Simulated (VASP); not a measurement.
# NaLiICl (P4/mmm) in VASP: notebook

One crystal, NaLiICl, is run at these levels: PBEsol+D3(BJ); tasks: single point.

Program: VASP 6.6.1. These are calculated values, not measurements. Logs are shortened: lines on timing, memory, paths and dates and some standing lists are left out, and cuts for length are marked.

### 1 The structure

It takes space group P4/mmm (No. 123, tetragonal). Conventional cell: a = 4.092 Å, b = 4.092 Å, c = 6.215 Å, α = 90.00°, β = 90.00°, γ = 90.00°. Na (site symmetry 4/mmm) is surrounded by 4 Cl at 2.89 Å and 2 I at 3.11 Å. Around Li (site symmetry 4/mmm) lie 4 I at 2.89 Å and 2 Cl at 3.11 Å. I (site symmetry 4/mmm) has 4 Li at 2.89 Å and 2 Na at 3.11 Å as nearest neighbours. Around Cl (site symmetry 4/mmm) lie 4 Na at 2.89 Å and 2 Li at 3.11 Å.

The cell comes from a database or a generator and needn't be the stable form of this composition.

### 2 Single point, PBEsol+D3(BJ)

File INCAR:

```
PREC = Accurate
ENCUT = 520
EDIFF = 1E-7
ISMEAR = 0
SIGMA = 0.1
LREAL = F
LASPH = T
NELM = 60
ALGO = Normal
ISIF = 2
LWAVE = F
LCHARG = T
GGA = PS
IVDW = 12
LELF = T
LVHAR = T
NBANDS = 20
```

File KPOINTS:

```
Automatic mesh
0
Gamma
  4 4 4
```

File POSCAR:

```
NaLiICl
1.0
    4.0916360000      0.0000000000      0.0000000000
    0.0000000000      4.0916360000      0.0000000000
    0.0000000000      0.0000000000      6.2153440000
Na Li I Cl
1 1 1 1
Direct
    0.5000000000      0.5000000000      0.5000000000
    0.0000000000      0.0000000000      0.0000000000
    0.5000000000      0.5000000000      0.0000000000
    0.0000000000      0.0000000000      0.5000000000
```

Potentials or basis: VASP PAW PBE potentials, release 64 (Na_pv, Li_sv, I, Cl).

The run is started by

```console
> cat potpaw_PBE.64/Na_pv/POTCAR potpaw_PBE.64/Li_sv/POTCAR potpaw_PBE.64/I/POTCAR potpaw_PBE.64/Cl/POTCAR > POTCAR
> mpirun -np 1 vasp_std > vasp.out
```

OUTCAR:

```text
PREC = Accurate
   ENCUT = 520
   EDIFF = 1E-7
   ISMEAR = 0
   LREAL = F
   LASPH = T
   NELM = 60
   ISIF = 2
   GGA = PS
   IVDW = 12
 IVDW          = 12

 ion  position               nearest neighbor table
   1  0.500  0.500  0.500-   3 3.11   3 3.11
   2  0.000  0.000  0.000-   3 2.89   3 2.89   3 2.89   3 2.89
   3  0.500  0.500  0.000-   2 2.89   2 2.89   2 2.89   2 2.89   1 3.11   1 3.11
   4  0.000  0.000  0.500-

  LATTYP: Found a simple tetragonal cell.
 ALAT       =     4.0916360000
 C/A-ratio  =     1.5190363952

  Lattice vectors:

 A1 = (   4.0916360000,   0.0000000000,   0.0000000000)
 A2 = (   0.0000000000,   4.0916360000,   0.0000000000)
 A3 = (   0.0000000000,   0.0000000000,   6.2153440000)

Analysis of symmetry for initial positions (statically):
=====================================================================
 Subroutine PRICEL returns:
 Original cell was already a primitive cell.

 Routine SETGRP: Setting up the symmetry group for a
 simple tetragonal supercell.

 Subroutine GETGRP returns: Found 16 space group operations
 (whereof 16 operations were pure point group operations)
 out of a pool of 16 trial point group operations.

The static configuration has the point symmetry D_4h.

Analysis of symmetry for dynamics (positions and initial velocities):
=====================================================================
 Subroutine PRICEL returns:
 Original cell was already a primitive cell.

 Routine SETGRP: Setting up the symmetry group for a
 simple tetragonal supercell.

 Subroutine GETGRP returns: Found 16 space group operations
 (whereof 16 operations were pure point group operations)
 out of a pool of 16 trial point group operations.

The dynamic configuration has the point symmetry D_4h.

 Subroutine INISYM returns: Found 16 space group operations
 (whereof 16 operations are pure point group operations),
 and found     1 'primitive' translations

----------------------------------------------------------------------------------------

                                     Primitive cell

  volume of cell :     104.0541

  direct lattice vectors                    reciprocal lattice vectors
     4.091636000  0.000000000  0.000000000     0.244401017  0.000000000  0.000000000
     0.000000000  4.091636000  0.000000000     0.000000000  0.244401017  0.000000000
     0.000000000  0.000000000  6.215344000     0.000000000  0.000000000  0.160892140

  length of vectors
     4.091636000  4.091636000  6.215344000     0.244401017  0.244401017  0.160892140

  position of ions in fractional coordinates (direct lattice)
     0.500000000  0.500000000  0.500000000
     0.000000000  0.000000000  0.000000000
     0.500000000  0.500000000  0.000000000
     0.000000000  0.000000000  0.500000000

  ion indices of the primitive-cell ions
   primitive index   ion index
                 1           1
                 2           2
                 3           3
                 4           4

----------------------------------------------------------------------------------------

 KPOINTS: Automatic mesh

Automatic generation of k-mesh.
 Grid dimensions read from file:
 generate k-points for:    4    4    4

 Generating k-lattice:

  Cartesian coordinates                     Fractional coordinates (reciprocal lattice)
     0.061100254  0.000000000  0.000000000     0.250000000  0.000000000  0.000000000
     0.000000000  0.061100254  0.000000000     0.000000000  0.250000000  0.000000000
     0.000000000  0.000000000  0.040223035     0.000000000  0.000000000  0.250000000

  Length of vectors
     0.061100254  0.061100254  0.040223035

  Shift w.r.t. Gamma in fractional coordinates (k-lattice)
     0.000000000  0.000000000  0.000000000

 Subroutine IBZKPT returns following result:
 ===========================================

 Found     18 irreducible k-points:

 Following reciprocal coordinates:
            Coordinates               Weight
  0.000000  0.000000  0.000000      1.000000
  0.250000  0.000000  0.000000      4.000000
  0.500000  0.000000  0.000000      2.000000
  0.250000  0.250000  0.000000      4.000000
  0.500000  0.250000  0.000000      4.000000
  0.500000  0.500000  0.000000      1.000000
[... 10 lines left out ...]
  0.500000  0.250000  0.500000      4.000000
  0.500000  0.500000  0.500000      1.000000
   k-points           NKPTS =     18   k-points in BZ     NKDIM =     18   number of bands    NBANDS=     20
   number of dos      NEDOS =    301   number of ions     NIONS =      4
   total plane-waves  NPLWV =  43200
   dimension x,y,z NGX =    30 NGY =   30 NGZ =   48
   dimension x,y,z NGXF=    60 NGYF=   60 NGZF=   96
   ions per type =               1   1   1   1
   NGX,Y,Z   is equivalent  to a cutoff of  12.19, 12.19, 12.84 a.u.
   NGXF,Y,Z  is equivalent  to a cutoff of  24.38, 24.38, 25.68 a.u.
 SYSTEM =  unknown system
   PREC   = accura    normal or accurate (medium, high low for compatibility)
   ISTART =      0    job   : 0-new  1-cont  2-samecut
   ICHARG =      2    charge: 1-file 2-atom 10-const
   ISPIN  =      1    spin polarized calculation?
   LNONCOLLINEAR =      F non collinear calculations
   LSORBIT =      F    spin-orbit coupling
   LASPH  =      T    aspherical Exc in radial PAW
   ENCUT  =  520.0 eV  38.22 Ry    6.18 a.u.   7.61  7.61 11.56*2*pi/ulx,y,z
   NELM   =     60;   NELMIN=  2; NELMDL= -5     # of ELM steps
   EDIFF  = 0.1E-06   stopping-criterion for ELM
   LREAL  =      F    real-space projection
   EDIFFG = 0.1E-05   stopping-criterion for IOM
   NSW    =      0    number of steps for IOM
   IBRION =     -1    ionic relax: 0-MD 1-quasi-New 2-CG
   NFREE  =      0    steps in history (QN), initial steepest desc. (CG)
   ISIF   =      2    stress and relaxation
   ISYM   =      2    0-nonsym 1-usesym 2-fastsym
   POTIM  = 0.5000    time-step for ionic-motion
   TEBEG  =    0.0;   TEEND  =   0.0 temperature during run
   PSTRESS=    0.0 pullay stress
   NELECT =      24.0000    total number of electrons
   NUPDOWN=      -1.0000    fix difference up-down
   EMIN   =  10.00;   EMAX   =-10.00  energy-range for DOS
   EFERMI =   0.00;   METHOD = LEGACY
   ISMEAR =     0;   SIGMA  =   0.10  broadening in eV -4-tet -1-fermi 0-gaus
   EFERMI_NEDOS =   21; number of points for ismear=-14 and -15
   IALGO  =     38    algorithm
   IMIX   =      4    mixing-type and parameters
     AMIX     =   0.40;   BMIX     =  1.00
     AMIX_MAG =   1.60;   BMIX_MAG =  1.00
  volume/ion in A,a.u.               =      26.01       175.55
  Fermi-wavevector in a.u.,A,eV,Ry     =   1.003981  1.897249 13.714373  1.007978
  Thomas-Fermi vector in A             =   2.136568
   LORBIT       =      0    0 simple, 1 ext, 2 COOP (PROOUT), +10 PAW based schemes
   GGA     = PS    functional components
   LHFCALC =     F    Hartree Fock is set to
   AEXX    =    0.0000 exact exchange contribution
   IVDW    =    12    specifies the selected vdW correction
   LEPSILON=     F    determine dielectric tensor
   LRPA    =     F    only Hartree local field effects (RPA)
 non-spin polarized calculation
 Gauss-broadening in eV      SIGMA  =   0.10
  energy-cutoff  :      520.00
  volume of cell :      104.05
 maximum number of plane-waves:      2832
   NGX = 15   NGY = 15   NGZ = 23

 number of electron      24.0000006 magnetization

 Free energy of the ion-electron system (eV)
  ---------------------------------------------------
  ext. energy  EPLUGINS =         0.00000000
  ---------------------------------------------------
  free energy    TOTEN  =       -12.93077701 eV

  energy without entropy =      -12.93077701  energy(sigma->0) =      -12.93077701

 E-fermi :   1.3096     XC(G=0):  -8.1005

 val. band max:        0.7226790712   @ k =   0.5000   0.0000   0.5000
 cond. band min:       4.7574349588   @ k =   0.0000   0.0000   0.0000
 fundamental gap:      4.0347558876
 Fermi energy:         1.3095788852

 k-point     1 :       0.0000    0.0000    0.0000
  band No.  band energies     occupation
      1     -43.7988      2.00000
      2     -21.0239      2.00000
      3     -20.9787      2.00000
      4     -20.9787      2.00000
      5     -12.2845      2.00000
      6     -10.5859      2.00000
[... 12 lines left out ...]
     19      10.0418      0.00000
     20      11.4810      0.00000

 k-point     2 :       0.2500    0.0000    0.0000
  band No.  band energies     occupation
      1     -43.7987      2.00000
      2     -21.0235      2.00000
      3     -20.9844      2.00000
      4     -20.9781      2.00000
      5     -12.2224      2.00000
      6     -10.4850      2.00000
[... 12 lines left out ...]
     19      10.0902      0.00000
     20      10.5377      0.00000

 k-point     3 :       0.5000    0.0000    0.0000
  band No.  band energies     occupation
      1     -43.7986      2.00000
      2     -21.0231      2.00000
      3     -20.9900      2.00000
      4     -20.9774      2.00000
      5     -12.1586      2.00000
      6     -10.3772      2.00000
[... 12 lines left out ...]
     19       9.7271      0.00000
     20      11.2566      0.00000

 k-point     4 :       0.2500    0.2500    0.0000
  band No.  band energies     occupation
      1     -43.7986      2.00000
      2     -21.0231      2.00000
      3     -20.9837      2.00000
      4     -20.9824      2.00000
      5     -12.1763      2.00000
      6     -10.3679      2.00000
[... 291 lines left out ...]
 k-point    17 :       0.5000    0.2500    0.5000
  band No.  band energies     occupation
      1     -43.7984      2.00000
      2     -21.0232      2.00000
      3     -20.9880      2.00000
      4     -20.9817      2.00000
      5     -12.1294      2.00000
      6     -10.2266      2.00000
[... 12 lines left out ...]
     19       9.5939      0.00000
     20      10.3423      0.00000

 k-point    18 :       0.5000    0.5000    0.5000
  band No.  band energies     occupation
      1     -43.7984      2.00000
      2     -21.0229      2.00000
      3     -20.9861      2.00000
      4     -20.9861      2.00000
      5     -12.1000      2.00000
      6     -10.0805      2.00000
[... 12 lines left out ...]
     19       9.7120      0.00000
     20       9.7584      0.00000

------------------------ aborting loop because EDIFF is reached ----------------------------------------

 Edisp (eV)   -0.82713

 E8    (eV) :    -0.5388

  FORCE on cell =-STRESS in cart. coord.  units (eV):
  Direction    XX          YY          ZZ          XY          YZ          ZX
  --------------------------------------------------------------------------------------
  -------------------------------------------------------------------------------------
  Total      -1.44910    -1.44910    -1.48916     0.00000     0.00000    -0.00000
  in kB     -22.31263   -22.31263   -22.92937     0.00000     0.00000    -0.00000
  external pressure =      -22.52 kB  Pullay stress =        0.00 kB

 VOLUME and BASIS-vectors are now :
 -----------------------------------------------------------------------------
  energy-cutoff  :      520.00
  volume of cell :      104.05
      direct lattice vectors                 reciprocal lattice vectors
     4.091636000  0.000000000  0.000000000     0.244401017  0.000000000  0.000000000
     0.000000000  4.091636000  0.000000000     0.000000000  0.244401017  0.000000000
     0.000000000  0.000000000  6.215344000     0.000000000  0.000000000  0.160892140

 POSITION                                       TOTAL-FORCE (eV/Angst)
 -----------------------------------------------------------------------------------
      2.04582      2.04582      3.10767         0.000000      0.000000      0.000000
      0.00000      0.00000      0.00000         0.000000      0.000000      0.000000
      2.04582      2.04582      0.00000         0.000000      0.000000      0.000000
      0.00000      0.00000      3.10767         0.000000      0.000000      0.000000
 -----------------------------------------------------------------------------------
    total drift:                                0.000000      0.000000      0.000000

  FREE ENERGIE OF THE ION-ELECTRON SYSTEM (eV)
  ---------------------------------------------------
  free  energy   TOTEN  =       -13.7579080229 eV

  energy  without entropy=      -13.7579080229  energy(sigma->0) =      -13.75790802
```

Wall time 48 s (1 thread of Intel Xeon Platinum 8259CL at 2.50GHz (Skylake/Cascade Lake), shared host); peak memory 0.22 GiB.

Results:

```yaml
Free_energy: -13.7579 eV
Band_gap_on_the_k_mesh: 4.03 eV, indirect (least direct gap 4.32 eV)
Dispersion_energy_per_atom: -0.207 eV
```

Levels at points of the mesh, in eV from the valence-band top:
```tsv
k point	band 9	band 10	band 11	band 12	band 13	band 14	band 15	band 16
(0.00, 0.00, 0.00)	-1.11	-0.31	-0.29	-0.29	4.03	5.38	6.20	8.93
(0.50, 0.00, 0.00)	-1.47	-1.14	-0.92	0.00	5.79	6.38	7.01	7.19
(0.50, 0.50, 0.00)	-1.40	-1.40	-1.25	-0.75	4.65	6.02	6.14	6.14
(0.00, 0.00, 0.50)	-0.98	-0.98	-0.47	-0.47	5.57	6.14	6.56	7.57
(0.50, 0.00, 0.50)	-0.92	-0.82	-0.57	0.00	4.69	5.41	6.79	7.51
(0.50, 0.50, 0.50)	-1.79	-1.79	-1.27	-0.94	5.45	7.14	7.27	7.27
```

Caveat: the cutoff is under 1.25 times the usual one of these potentials, so pressure, stress and relaxed cells hold a basis-set (Pulay) error; the PAW data sets were made with another functional, which shifts forces and pressure a little; spin-orbit coupling is left out, which moves the levels of the heavy elements. As with any semilocal functional, this PBEsol gap is likely too small.

(Part 1 of 2 ends here.)
